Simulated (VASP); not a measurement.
# ScPd3 (Pm-3m) in VASP: notebook

The runs below take ScPd3 through single point, with LDA, r2SCAN.

Program: VASP 6.6.1. These are calculated values, not measurements. Logs are shortened: lines on timing, memory, paths and dates and some standing lists are left out, and cuts for length are marked.

## (1) The cell of the first run

The structure is cubic, space group Pm-3m (No. 221). The conventional cell has a = 3.995 Å, b = 3.995 Å, c = 3.995 Å, α = 90.00°, β = 90.00°, γ = 90.00°. Within 3.7 Å of Pd (site symmetry 4/mmm) lie 8 Pd at 2.83 Å and 4 Sc at 2.83 Å. Sc (site symmetry m-3m) has 12 Pd at 2.83 Å within 3.7 Å.

## (2) Single point, LDA

INCAR reads:

```
ALGO = Normal
EDIFF = 1E-6
ENCUT = 500
GGA = CA
GGA_COMPAT = False
ISIF = 2
ISMEAR = -1
LASPH = True
LCHARG = True
LELF = True
LREAL = False
LVHAR = True
LWAVE = False
NBANDS = 28
NELM = 120
PREC = Accurate
SIGMA = 0.1
```

KPOINTS reads:

```
k-points
0
Gamma
  5 5 5
```

POSCAR reads:

```
ScPd3
1.0
    3.9954760000      0.0000000000      0.0000000000
    0.0000000000      3.9954760000      0.0000000000
    0.0000000000      0.0000000000      3.9954760000
Pd Sc
3 1
Direct
    0.0000000000      0.5000000000      0.5000000000
    0.5000000000      0.0000000000      0.5000000000
    0.5000000000      0.5000000000      0.0000000000
    0.0000000000      0.0000000000      0.0000000000
```

Potentials or basis: VASP PAW LDA potentials, release 64 (Pd, Sc_sv).

Started as:

```bash
$ cat potpaw_LDA.64/Pd/POTCAR potpaw_LDA.64/Sc_sv/POTCAR > POTCAR
$ mpirun -np 1 vasp_std > vasp.out
```

OUTCAR:

```text
EDIFF = 1E-6
   ENCUT = 500
   GGA = CA
   ISIF = 2
   ISMEAR = -1
   LASPH = True
   LREAL = False
   NELM = 120
   PREC = Accurate

 ion  position               nearest neighbor table
   1  0.000  0.500  0.500-   2 2.83   3 2.83   4 2.83   3 2.83   4 2.83   2 2.83   4 2.83   4 2.83
                             2 2.83   3 2.83   3 2.83   2 2.83
   2  0.500  0.000  0.500-   1 2.83   3 2.83   4 2.83   3 2.83   4 2.83   1 2.83   3 2.83   3 2.83
                             1 2.83   4 2.83   4 2.83   1 2.83
   3  0.500  0.500  0.000-   1 2.83   2 2.83   4 2.83   1 2.83   2 2.83   2 2.83   4 2.83   2 2.83
                             1 2.83   4 2.83   1 2.83   4 2.83
   4  0.000  0.000  0.000-   1 2.83   2 2.83   3 2.83   1 2.83   2 2.83   1 2.83   3 2.83   1 2.83
                             2 2.83   3 2.83   2 2.83   3 2.83

  LATTYP: Found a simple cubic cell.
 ALAT       =     3.9954760000

  Lattice vectors:

 A1 = (   3.9954760000,   0.0000000000,   0.0000000000)
 A2 = (   0.0000000000,   3.9954760000,   0.0000000000)
 A3 = (   0.0000000000,   0.0000000000,   3.9954760000)

Analysis of symmetry for initial positions (statically):
=====================================================================
 Subroutine PRICEL returns:
 Original cell was already a primitive cell.

 Routine SETGRP: Setting up the symmetry group for a
 simple cubic supercell.

 Subroutine GETGRP returns: Found 48 space group operations
 (whereof 48 operations were pure point group operations)
 out of a pool of 48 trial point group operations.

The static configuration has the point symmetry O_h .

Analysis of symmetry for dynamics (positions and initial velocities):
=====================================================================
 Subroutine PRICEL returns:
 Original cell was already a primitive cell.

 Routine SETGRP: Setting up the symmetry group for a
 simple cubic supercell.

 Subroutine GETGRP returns: Found 48 space group operations
 (whereof 48 operations were pure point group operations)
 out of a pool of 48 trial point group operations.

The dynamic configuration has the point symmetry O_h .

 Subroutine INISYM returns: Found 48 space group operations
 (whereof 48 operations are pure point group operations),
 and found     1 'primitive' translations

----------------------------------------------------------------------------------------

                                     Primitive cell

  volume of cell :      63.7831

  direct lattice vectors                    reciprocal lattice vectors
     3.995476000  0.000000000  0.000000000     0.250283070  0.000000000  0.000000000
     0.000000000  3.995476000  0.000000000     0.000000000  0.250283070  0.000000000
     0.000000000  0.000000000  3.995476000     0.000000000  0.000000000  0.250283070

  length of vectors
     3.995476000  3.995476000  3.995476000     0.250283070  0.250283070  0.250283070

  position of ions in fractional coordinates (direct lattice)
     0.000000000  0.500000000  0.500000000
     0.500000000  0.000000000  0.500000000
     0.500000000  0.500000000  0.000000000
     0.000000000  0.000000000  0.000000000

  ion indices of the primitive-cell ions
   primitive index   ion index
                 1           1
                 2           2
                 3           3
                 4           4

----------------------------------------------------------------------------------------

 KPOINTS: k-points

Automatic generation of k-mesh.
 Grid dimensions read from file:
 generate k-points for:    5    5    5

 Generating k-lattice:

  Cartesian coordinates                     Fractional coordinates (reciprocal lattice)
     0.050056614  0.000000000  0.000000000     0.200000000  0.000000000  0.000000000
     0.000000000  0.050056614  0.000000000     0.000000000  0.200000000  0.000000000
     0.000000000  0.000000000  0.050056614     0.000000000  0.000000000  0.200000000

  Length of vectors
     0.050056614  0.050056614  0.050056614

  Shift w.r.t. Gamma in fractional coordinates (k-lattice)
     0.000000000  0.000000000  0.000000000

 Subroutine IBZKPT returns following result:
 ===========================================

 Found     10 irreducible k-points:

 Following reciprocal coordinates:
            Coordinates               Weight
  0.000000  0.000000  0.000000      1.000000
  0.200000  0.000000  0.000000      6.000000
  0.400000  0.000000  0.000000      6.000000
  0.200000  0.200000  0.000000     12.000000
  0.400000  0.200000  0.000000     24.000000
  0.400000  0.400000  0.000000     12.000000
  0.200000  0.200000  0.200000      8.000000
  0.400000  0.200000  0.200000     24.000000
  0.400000  0.400000  0.200000     24.000000
  0.400000  0.400000  0.400000      8.000000
   k-points           NKPTS =     10   k-points in BZ     NKDIM =     10   number of bands    NBANDS=     28
   number of dos      NEDOS =    301   number of ions     NIONS =      4
   total plane-waves  NPLWV =  27000
   dimension x,y,z NGX =    30 NGY =   30 NGZ =   30
   dimension x,y,z NGXF=    60 NGYF=   60 NGZF=   60
   ions per type =               3   1
   NGX,Y,Z   is equivalent  to a cutoff of  12.48, 12.48, 12.48 a.u.
   NGXF,Y,Z  is equivalent  to a cutoff of  24.97, 24.97, 24.97 a.u.
 SYSTEM =  unknown system
   PREC   = accura    normal or accurate (medium, high low for compatibility)
   ISTART =      0    job   : 0-new  1-cont  2-samecut
   ICHARG =      2    charge: 1-file 2-atom 10-const
   ISPIN  =      1    spin polarized calculation?
   LNONCOLLINEAR =      F non collinear calculations
   LSORBIT =      F    spin-orbit coupling
   LASPH  =      T    aspherical Exc in radial PAW
   ENCUT  =  500.0 eV  36.75 Ry    6.06 a.u.   7.28  7.28  7.28*2*pi/ulx,y,z
   NELM   =    120;   NELMIN=  2; NELMDL= -5     # of ELM steps
   EDIFF  = 0.1E-05   stopping-criterion for ELM
   LREAL  =      F    real-space projection
   EDIFFG = 0.1E-04   stopping-criterion for IOM
   NSW    =      0    number of steps for IOM
   IBRION =     -1    ionic relax: 0-MD 1-quasi-New 2-CG
   NFREE  =      0    steps in history (QN), initial steepest desc. (CG)
   ISIF   =      2    stress and relaxation
   ISYM   =      2    0-nonsym 1-usesym 2-fastsym
   POTIM  = 0.5000    time-step for ionic-motion
   TEBEG  =    0.0;   TEEND  =   0.0 temperature during run
   PSTRESS=    0.0 pullay stress
   NELECT =      41.0000    total number of electrons
   NUPDOWN=      -1.0000    fix difference up-down
   EMIN   =  10.00;   EMAX   =-10.00  energy-range for DOS
   EFERMI =   0.00;   METHOD = LEGACY
   ISMEAR =    -1;   SIGMA  =   0.10  broadening in eV -4-tet -1-fermi 0-gaus
   EFERMI_NEDOS =   21; number of points for ismear=-14 and -15
   IALGO  =     38    algorithm
   IMIX   =      4    mixing-type and parameters
     AMIX     =   0.40;   BMIX     =  1.00
     AMIX_MAG =   1.60;   BMIX_MAG =  1.00
  volume/ion in A,a.u.               =      15.95       107.61
  Fermi-wavevector in a.u.,A,eV,Ry     =   1.412866  2.669929 27.159812  1.996190
  Thomas-Fermi vector in A             =   2.534570
   LORBIT       =      0    0 simple, 1 ext, 2 COOP (PROOUT), +10 PAW based schemes
   GGA     = CA    functional components
   LHFCALC =     F    Hartree Fock is set to
   AEXX    =    0.0000 exact exchange contribution
   IVDW    =     0    specifies the selected vdW correction
   LEPSILON=     F    determine dielectric tensor
   LRPA    =     F    only Hartree local field effects (RPA)
 non-spin polarized calculation
  energy-cutoff  :      500.00
  volume of cell :       63.78
 maximum number of plane-waves:      1647
 NGX is ok and might be reduce to    30
   NGX = 15   NGY = 15   NGZ = 15

 number of electron      40.9999980 magnetization

 Free energy of the ion-electron system (eV)
  ---------------------------------------------------
  ext. energy  EPLUGINS =         0.00000000
  ---------------------------------------------------
  free energy    TOTEN  =       -29.69314003 eV

  energy without entropy =      -29.60725102  energy(sigma->0) =      -29.65019552

 E-fermi :   7.9959     XC(G=0): -12.8068

 val. band max:        7.9135985954   @ k =   0.2000   0.2000   0.2000
 cond. band min:       8.1202154474   @ k =   0.0000   0.0000   0.0000
 fundamental gap:      0.2066168520
 Fermi energy:         7.9958928412

 k-point     1 :       0.0000    0.0000    0.0000
  band No.  band energies     occupation
      1     -40.5557      2.00000
      2     -19.5249      2.00000
      3     -19.5249      2.00000
      4     -19.5249      2.00000
      5       1.4228      2.00000
      6       3.2069      2.00000
[... 20 lines left out ...]
     27      11.9543      0.00000
     28      11.9543      0.00000

 k-point     2 :       0.2000    0.0000    0.0000
  band No.  band energies     occupation
      1     -40.5548      2.00000
      2     -19.5394      2.00000
      3     -19.5265      2.00000
      4     -19.5265      2.00000
      5       1.8799      2.00000
      6       3.4473      2.00000
[... 20 lines left out ...]
     27      13.4050      0.00000
     28      13.4050      0.00000

 k-point     3 :       0.4000    0.0000    0.0000
  band No.  band energies     occupation
      1     -40.5533      2.00000
      2     -19.5628      2.00000
      3     -19.5291      2.00000
      4     -19.5291      2.00000
      5       3.0016      2.00000
      6       3.8113      2.00000
[... 20 lines left out ...]
     27      15.6922      0.00000
     28      15.6922      0.00000

 k-point     4 :       0.2000    0.2000    0.0000
  band No.  band energies     occupation
      1     -40.5541      2.00000
      2     -19.5424      2.00000
      3     -19.5363      2.00000
      4     -19.5280      2.00000
      5       2.3002      2.00000
      6       3.6635      2.00000
[... 144 lines left out ...]
     27      14.0389      0.00000
     28      14.1250      0.00000

 k-point     9 :       0.4000    0.4000    0.2000
  band No.  band energies     occupation
      1     -40.5519      2.00000
      2     -19.5543      2.00000
      3     -19.5515      2.00000
      4     -19.5381      2.00000
      5       3.6431      2.00000
      6       3.9529      2.00000
[... 20 lines left out ...]
     27      12.6459      0.00000
     28      13.1911      0.00000

 k-point    10 :       0.4000    0.4000    0.4000
  band No.  band energies     occupation
      1     -40.5516      2.00000
      2     -19.5503      2.00000
      3     -19.5469      2.00000
      4     -19.5469      2.00000
      5       3.4052      2.00000
      6       3.5412      2.00000
[... 20 lines left out ...]
     27      11.9235      0.00000
     28      11.9235      0.00000

------------------------ aborting loop because EDIFF is reached ----------------------------------------

  FORCE on cell =-STRESS in cart. coord.  units (eV):
  Direction    XX          YY          ZZ          XY          YZ          ZX
  --------------------------------------------------------------------------------------
  -------------------------------------------------------------------------------------
  Total       -4.3541926     -4.3541926     -4.3541926      0.0000000      0.0000000      0.0000000
  in kB     -109.3736339   -109.3736339   -109.3736339      0.0000000      0.0000000      0.0000000
  external PRESSURE =    -109.3736339 kB  Pullay stress =       0.0000000 kB

 VOLUME and BASIS-vectors are now :
 -----------------------------------------------------------------------------
  energy-cutoff  :      500.00
  volume of cell :       63.78
      direct lattice vectors                 reciprocal lattice vectors
     3.995476000  0.000000000  0.000000000     0.250283070  0.000000000  0.000000000
     0.000000000  3.995476000  0.000000000     0.000000000  0.250283070  0.000000000
     0.000000000  0.000000000  3.995476000     0.000000000  0.000000000  0.250283070

 POSITION                                       TOTAL-FORCE (eV/Angst)
 -----------------------------------------------------------------------------------
      0.00000      1.99774      1.99774         0.000000      0.000000      0.000000
      1.99774      0.00000      1.99774         0.000000      0.000000      0.000000
      1.99774      1.99774      0.00000         0.000000      0.000000      0.000000
      0.00000      0.00000      0.00000         0.000000      0.000000      0.000000
 -----------------------------------------------------------------------------------
    total drift:                                0.000000      0.000000     -0.000000

  FREE ENERGIE OF THE ION-ELECTRON SYSTEM (eV)
  ---------------------------------------------------
  free  energy   TOTEN  =       -29.6931400270 eV

  energy  without entropy=      -29.6072510175  energy(sigma->0) =      -29.65019552
```

Run time: 25 s. Hardware: 1 thread of Intel Xeon 8259CL, shared host; peak memory 0.15 GiB.

Results:

| Property | Result |
| --- | --- |
| Free energy | -29.6931 eV |
| Pressure | -10.9 GPa |

## (3) Single point, LDA

INCAR reads:

```
SYSTEM = ScPd3
PREC     = Accurate       ! precision mode
ENCUT    = 500            ! plane-wave cutoff, eV
EDIFF    = 1E-6           ! SCF threshold, eV
ISMEAR   = -1             ! smearing method
SIGMA    = 0.1            ! smearing width, eV
LREAL    = .False.        ! projectors in reciprocal space
LASPH    = .True.         ! aspherical terms in the spheres
NELM     = 120            ! most SCF steps
ALGO     = Normal         ! electronic algorithm
ISIF     = 2              ! what is computed and relaxed
LWAVE    = .False.        ! write WAVECAR
LCHARG   = .True.         ! write CHGCAR
GGA      = CA             ! functional
LELF     = .True.         ! ELF
LVHAR    = .True.       
NBANDS   = 28             ! bands
GGA_COMPAT= .False.
```

KPOINTS reads:

```
Automatic mesh
0
Gamma
  5 5 5
  0 0 0
```

POSCAR is that of step 2.

Potentials or basis: VASP PAW LDA potentials, release 64 (Pd, Sc_sv).

Started as:

```bash
$ cat potpaw_LDA.64/Pd/POTCAR potpaw_LDA.64/Sc_sv/POTCAR > POTCAR
$ mpirun -np 1 vasp_std > vasp.out
```

It took 27 s on 1 thread of Intel Xeon 8259CL, shared host; peak memory 0.15 GiB.

The run converged. Its results:

- Free energy: -29.6931 eV
- Pressure: -10.9 GPa

Levels at points of the mesh, in eV from the Fermi level:
```tsv
k point	band 17	band 18	band 19	band 20	band 21	band 22	band 23	band 24
(0.00, 0.00, 0.00)	-0.30	0.12	0.12	0.12	2.99	2.99	3.34	3.34
```

## (4) Single point, r2SCAN

POSCAR is that of step 3.

INCAR.step1 reads:

```
SYSTEM = ScPd3
PREC = Accurate
ENCUT = 550
ISMEAR = -1
SIGMA = 0.1
LREAL = .FALSE.
LASPH = .TRUE.
NELM = 120
NBANDS = 28
GGA = PE
ALGO = Normal
EDIFF = 1E-5
LWAVE = .TRUE.
LCHARG = .FALSE.
GGA_COMPAT = .FALSE.
```

INCAR.step2 reads:

```
SYSTEM = ScPd3
PREC = Accurate
ENCUT = 550
EDIFF = 1E-6
ISMEAR = -1
SIGMA = 0.1
LREAL = .FALSE.
LASPH = .TRUE.
NELM = 120
ALGO = Normal
ISIF = 2
LWAVE = .FALSE.
LCHARG = .TRUE.
METAGGA = R2SCAN
LMIXTAU = .TRUE.
LELF = .TRUE.
LVHAR = .TRUE.
NBANDS = 28
ISTART = 1
GGA_COMPAT = .FALSE.
```

KPOINTS reads:

```
Automatic mesh
0
G
  5 5 5
  0 0 0
```

Potentials or basis: VASP PAW PBE potentials, release 64 (Pd, Sc_sv).

Started as:

```bash
$ cat potpaw_PBE.64/Pd/POTCAR potpaw_PBE.64/Sc_sv/POTCAR > POTCAR
$ cp INCAR.step1 INCAR
$ mpirun -np 1 vasp_std > vasp.out
$ cp INCAR.step2 INCAR
$ mpirun -np 1 vasp_std > vasp.out
```

Wall time 2.4 min (1 thread of Intel Xeon 8259CL, shared host); peak memory 0.19 GiB.

Results (log left out):

* Free energy: -83.7747 eV
* Pressure: -2.1 GPa

Levels at points of the mesh, in eV from the Fermi level:
| k point | band 16 | band 17 | band 18 | band 19 | band 20 | band 21 | band 22 | band 23 | band 24 | band 25 |
| --- | --- | --- | --- | --- | --- | --- | --- | --- | --- | --- |
| (0.00, 0.00, 0.00) | -1.00 | -0.36 | 0.10 | 0.10 | 0.10 | 3.14 | 3.14 | 3.53 | 3.53 | 3.53 |

Caveat: the PAW data sets were made with another functional, which shifts forces and pressure a little.
